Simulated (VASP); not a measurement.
# Sb2O3 (Fd-3m) in VASP: electric field gradients with PBE

Aim: the electric field gradients of Sb2O3 with PBE.

All numbers are computed with VASP 6.6.1; they aren't measurements. Logs are shortened: lines on timing, memory, paths and dates and some standing lists are left out, and cuts for length are marked.

## Step 1: Starting point

It takes space group Fd-3m (No. 227, cubic). The conventional cell has a = 11.140 Å, b = 11.140 Å, c = 11.140 Å, α = 90.00°, β = 90.00°, γ = 90.00°. Around Sb (site symmetry 3m) lie 3 O at 2.01 Å. Around O (site symmetry 2mm) lie 2 Sb at 2.01 Å.

Measurements of this composition are mostly on another form, of space group No. 56.

## Step 2: Electric field gradients, PBE

The input, INCAR:

```
PREC = Accurate
ENCUT = 520
EDIFF = 1E-8
ISMEAR = 0
SIGMA = 0.01
LREAL = Auto
LASPH = T
NELM = 100
ALGO = Normal
ISIF = 2
LWAVE = F
LCHARG = F
GGA = PE
LEFG = T
NBANDS = 72
```

The input, KPOINTS:

```
Automatic mesh
0
Gamma
  3 3 3
```

The input, POSCAR:

```
Sb2O3
1.0
    0.0000000000      5.5700000000      5.5700000000
    5.5700000000      0.0000000000      5.5700000000
    5.5700000000      5.5700000000      0.0000000000
Sb O
8 12
Direct
    0.8834361494      0.8834361494      0.8834361494
    0.9003084482      0.3665638506      0.3665638506
    0.8834361494      0.8834361494      0.3496915518
    0.3665638506      0.9003084482      0.3665638506
    0.3496915518      0.8834361494      0.8834361494
    0.3665638506      0.3665638506      0.3665638506
    0.8834361494      0.3496915518      0.8834361494
    0.3665638506      0.3665638506      0.9003084482
    0.8095490273      0.1904509727      0.1904509727
    0.4404509727      0.0595490273      0.4404509727
    0.1904509727      0.8095490273      0.8095490273
    0.0595490273      0.4404509727      0.0595490273
    0.1904509727      0.8095490273      0.1904509727
    0.4404509727      0.4404509727      0.0595490273
    0.8095490273      0.1904509727      0.8095490273
    0.0595490273      0.0595490273      0.4404509727
    0.4404509727      0.0595490273      0.0595490273
    0.1904509727      0.1904509727      0.8095490273
    0.0595490273      0.4404509727      0.4404509727
    0.8095490273      0.8095490273      0.1904509727
```

Potentials or basis: VASP PAW PBE potentials, release 64 (Sb, O).

Command:

```console
$ cat potpaw_PBE.64/Sb/POTCAR potpaw_PBE.64/O/POTCAR > POTCAR
$ mpirun -np 1 vasp_std > vasp.out
```

OUTCAR:

```text
PREC = Accurate
   ENCUT = 520
   EDIFF = 1E-8
   ISMEAR = 0
   LREAL = Auto
   LASPH = T
   NELM = 100
   ISIF = 2
   GGA = PE

 ion  position               nearest neighbor table
   1  0.883  0.883  0.883-  11 2.01  15 2.01  20 2.01  16 2.88  17 2.88  12 2.88   3 3.67   5 3.67
                             7 3.67
   2  0.900  0.367  0.367-  19 2.01  16 2.01  12 2.01  15 2.88  20 2.88   9 2.88   4 3.67   6 3.67
                             8 3.67
   3  0.883  0.883  0.350-  20 2.01  13 2.01   9 2.01  19 2.88  10 2.88  16 2.88   1 3.67   5 3.67
                             7 3.67
   4  0.367  0.900  0.367-  10 2.01  16 2.01  17 2.01  11 2.88  20 2.88  13 2.88   2 3.67   6 3.67
                             8 3.67
   5  0.350  0.883  0.883-  11 2.01  13 2.01  18 2.01  14 2.88  10 2.88  17 2.88   1 3.67   3 3.67
                             7 3.67
   6  0.367  0.367  0.367-  10 2.01  14 2.01  19 2.01   9 2.88  18 2.88  13 2.88   2 3.67   4 3.67
                             8 3.67
   7  0.883  0.350  0.883-  15 2.01   9 2.01  18 2.01  14 2.88  19 2.88  12 2.88   1 3.67   3 3.67
                             5 3.67
   8  0.367  0.367  0.900-  14 2.01  12 2.01  17 2.01  15 2.88  11 2.88  18 2.88   2 3.67   4 3.67
                             6 3.67
   9  0.810  0.190  0.190-   3 2.01   7 2.01   6 2.88   2 2.88
  10  0.440  0.060  0.440-   4 2.01   6 2.01   5 2.88   3 2.88
  11  0.190  0.810  0.810-   5 2.01   1 2.01   4 2.88   8 2.88
  12  0.060  0.440  0.060-   2 2.01   8 2.01   1 2.88   7 2.88
  13  0.190  0.810  0.190-   3 2.01   5 2.01   6 2.88   4 2.88
  14  0.440  0.440  0.060-   8 2.01   6 2.01   7 2.88   5 2.88
  15  0.810  0.190  0.810-   7 2.01   1 2.01   2 2.88   8 2.88
  16  0.060  0.060  0.440-   2 2.01   4 2.01   1 2.88   3 2.88
  17  0.440  0.060  0.060-   4 2.01   8 2.01   1 2.88   5 2.88
  18  0.190  0.190  0.810-   5 2.01   7 2.01   6 2.88   8 2.88
  19  0.060  0.440  0.440-   2 2.01   6 2.01   3 2.88   7 2.88
  20  0.810  0.810  0.190-   3 2.01   1 2.01   2 2.88   4 2.88

  LATTYP: Found a face centered cubic cell.
 ALAT       =    11.1400000000

  Lattice vectors:

 A1 = (   0.0000000000,   5.5700000000,   5.5700000000)
 A2 = (   5.5700000000,   0.0000000000,   5.5700000000)
 A3 = (   5.5700000000,   5.5700000000,   0.0000000000)

Analysis of symmetry for initial positions (statically):
=====================================================================
 Subroutine PRICEL returns:
 Original cell was already a primitive cell.

 Routine SETGRP: Setting up the symmetry group for a
 face centered cubic supercell.

[... 482 lines left out ...]
  -------------------------------------------------------------------------------------
  Total        3.8971080      3.8971080      3.8971080     -0.0000000      0.0000000      0.0000000
  in kB       18.0658103     18.0658103     18.0658103     -0.0000000      0.0000000      0.0000000
  external PRESSURE =      18.0658103 kB  Pullay stress =       0.0000000 kB

 VOLUME and BASIS-vectors are now :
 -----------------------------------------------------------------------------
  energy-cutoff  :      520.00
  volume of cell :      345.62
      direct lattice vectors                 reciprocal lattice vectors
     0.000000000  5.570000000  5.570000000    -0.089766607  0.089766607  0.089766607
     5.570000000  0.000000000  5.570000000     0.089766607 -0.089766607  0.089766607
     5.570000000  5.570000000  0.000000000     0.089766607  0.089766607 -0.089766607

 POSITION                                       TOTAL-FORCE (eV/Angst)
 -----------------------------------------------------------------------------------
      9.84148      9.84148      9.84148        -0.046554     -0.046554     -0.046554
      4.08352      7.05648      7.05648         0.046554     -0.046554     -0.046554
      6.86852      6.86852      9.84148         0.046554      0.046554     -0.046554
      7.05648      4.08352      7.05648        -0.046554      0.046554     -0.046554
      9.84148      6.86852      6.86852        -0.046554      0.046554      0.046554
      4.08352      4.08352      4.08352         0.046554      0.046554      0.046554
[... 12 lines left out ...]
      4.90662      2.78500      2.78500        -0.012463      0.000000      0.000000
      5.57000      5.57000      9.01838         0.000000      0.000000      0.012463
 -----------------------------------------------------------------------------------
    total drift:                               -0.000000     -0.000000     -0.000000

  FREE ENERGIE OF THE ION-ELECTRON SYSTEM (eV)
  ---------------------------------------------------
  free  energy   TOTEN  =      -118.9305160377 eV

  energy  without entropy=     -118.9305160377  energy(sigma->0) =     -118.93051604

 Electric field gradients (V/A^2)
---------------------------------------------------------------------
 ion       V_xx      V_yy      V_zz      V_xy      V_xz      V_yz
---------------------------------------------------------------------
   1       0.000    -0.000     0.000  -168.149  -168.149  -168.149
   2      -0.000     0.000     0.000   168.149   168.149  -168.149
   3       0.000     0.000    -0.000  -168.149   168.149   168.149
   4       0.000    -0.000     0.000   168.149  -168.149   168.149
   5      -0.000     0.000     0.000   168.149   168.149  -168.149
   6       0.000    -0.000     0.000  -168.149  -168.149  -168.149
[... 12 lines left out ...]
  19      -4.714     2.357     2.357     0.001     0.001    91.875
  20       2.357     2.357    -4.714    91.875     0.001     0.001
---------------------------------------------------------------------

 Electric field gradients after diagonalization (V/A^2)
 (convention: |V_zz| > |V_xx| > |V_yy|)
----------------------------------------------------------------------
 ion       V_xx      V_yy      V_zz     asymmetry (V_yy - V_xx)/ V_zz
----------------------------------------------------------------------
   1     168.149   168.149  -336.297       0.000
   2     168.149   168.149  -336.298       0.000
   3     168.149   168.149  -336.298       0.000
   4     168.149   168.149  -336.298       0.000
   5     168.149   168.149  -336.298       0.000
   6     168.149   168.149  -336.297       0.000
[... 12 lines left out ...]
  19     -89.518    -4.714    94.231       0.900
  20     -89.518    -4.714    94.231       0.900
----------------------------------------------------------------------

           NMR quadrupolar parameters

 Cq : quadrupolar parameter    Cq=e*Q*V_zz/h
 eta: asymmetry parameters     (V_yy - V_xx)/ V_zz
 Q  : nuclear electric quadrupole moment in mb (millibarn)
----------------------------------------------------------------------
 ion       Cq(MHz)       eta       Q (mb)
----------------------------------------------------------------------
   1      -0.813       0.000       1.000
   2      -0.813       0.000       1.000
   3      -0.813       0.000       1.000
   4      -0.813       0.000       1.000
   5      -0.813       0.000       1.000
   6      -0.813       0.000       1.000
[... 12 lines left out ...]
  19       0.228       0.900       1.000
  20       0.228       0.900       1.000
----------------------------------------------------------------------
```

OSZICAR:

```text
N       E                     dE             d eps       ncg     rms          rms(c)
DAV:   1     0.969030503065E+03    0.96903E+03   -0.48979E+04   576   0.138E+03
DAV:   2    -0.164676652852E+02   -0.98550E+03   -0.94546E+03   736   0.296E+02
DAV:   3    -0.138285720701E+03   -0.12182E+03   -0.12033E+03   680   0.123E+02
[... 11 lines left out ...]
DAV:  15    -0.118930515545E+03   -0.10020E-05   -0.17770E-06   672   0.405E-03    0.236E-03
DAV:  16    -0.118930515823E+03   -0.27769E-06   -0.98624E-08   696   0.109E-03    0.946E-04
DAV:  17    -0.118930516023E+03   -0.20079E-06   -0.11826E-08   488   0.367E-04    0.192E-04
DAV:  18    -0.118930516042E+03   -0.18228E-07   -0.38919E-09   416   0.226E-04    0.439E-05
DAV:  19    -0.118930516038E+03    0.39909E-08   -0.10410E-09   384   0.109E-04
   1 F= -.11893052E+03 E0= -.11893052E+03  d E =-.486177E-13
```

stdout:

```text
POSCAR found type information on POSCAR SbO
 POSCAR found :  2 types and      20 ions
 scaLAPACK will be used
 LDA part: xc-table for (Slater+PW92), standard interpolation
 POSCAR, INCAR and KPOINTS ok, starting setup
 FFT: planning ... GRIDC
 FFT: planning ... GRID_SOFT
 FFT: planning ... GRID
 WAVECAR not read
 entering main loop
ion   1

ion   2

ion   3

ion   4

ion   5

ion   6

ion   7

ion   8

ion   9

ion  10

ion  11

ion  12

ion  13

ion  14

ion  15

ion  16

ion  17

ion  18

ion  19

ion  20
```

Wall time 4.5 min (1 thread of Intel Xeon Platinum 8488C (Sapphire Rapids), shared host); peak memory 0.48 GiB.

Results:

| Quantity | Value |
| --- | --- |
| Free energy | -118.9305 eV |
| Pressure | 1.8 GPa |
| Largest force | 0.081 eV/Å |
| Band gap on the k mesh | 3.06 eV, indirect (least direct gap 3.30 eV) |

Forces on the atoms (eV/Å):
```
Sb  -0.047 -0.047 -0.047
Sb   0.047 -0.047 -0.047
Sb   0.047  0.047 -0.047
Sb  -0.047  0.047 -0.047
Sb  -0.047  0.047  0.047
Sb   0.047  0.047  0.047
Sb   0.047 -0.047  0.047
Sb  -0.047 -0.047  0.047
O   -0.012  0.000  0.000
O    0.000 -0.012  0.000
O    0.012  0.000  0.000
O    0.000  0.012  0.000
O    0.000 -0.012  0.000
O    0.000  0.000 -0.012
O    0.000  0.012  0.000
O    0.000  0.000  0.012
O    0.012  0.000  0.000
O    0.000  0.000 -0.012
O   -0.012  0.000  0.000
O    0.000  0.000  0.012
```

Levels at points of the mesh, in eV from the valence-band top:
```csv
k point,band 54,band 55,band 56,band 57,band 58,band 59
"(0.00, 0.00, 0.00)",-0.24,-0.24,-0.24,3.06,3.06,3.06
```

Electric field gradients, principal values (V/Å²):
| atom | Vxx | Vyy | Vzz |
| --- | --- | --- | --- |
| 1 Sb | 168.149 | 168.149 | -336.297 |
| 2 Sb | 168.149 | 168.149 | -336.298 |
| 3 Sb | 168.149 | 168.149 | -336.298 |
| 4 Sb | 168.149 | 168.149 | -336.298 |
| 5 Sb | 168.149 | 168.149 | -336.298 |
| 6 Sb | 168.149 | 168.149 | -336.297 |
| 7 Sb | 168.149 | 168.149 | -336.298 |
| 8 Sb | 168.149 | 168.149 | -336.298 |
| 9 O | -4.714 | -89.518 | 94.232 |
| 10 O | -4.714 | -89.518 | 94.231 |
| 11 O | -4.714 | -89.518 | 94.231 |
| 12 O | -4.714 | -89.518 | 94.232 |
| 13 O | -4.714 | -89.518 | 94.232 |
| 14 O | -4.714 | -89.518 | 94.231 |
| 15 O | -4.714 | -89.518 | 94.231 |
| 16 O | -4.714 | -89.518 | 94.232 |
| 17 O | -4.714 | -89.518 | 94.232 |
| 18 O | -4.714 | -89.518 | 94.232 |
| 19 O | -4.714 | -89.518 | 94.231 |
| 20 O | -4.714 | -89.518 | 94.231 |

Caveat: spin-orbit coupling is left out, which moves the levels of the heavy elements; an odd mesh through Γ misses points on the zone boundary, where band edges often lie.
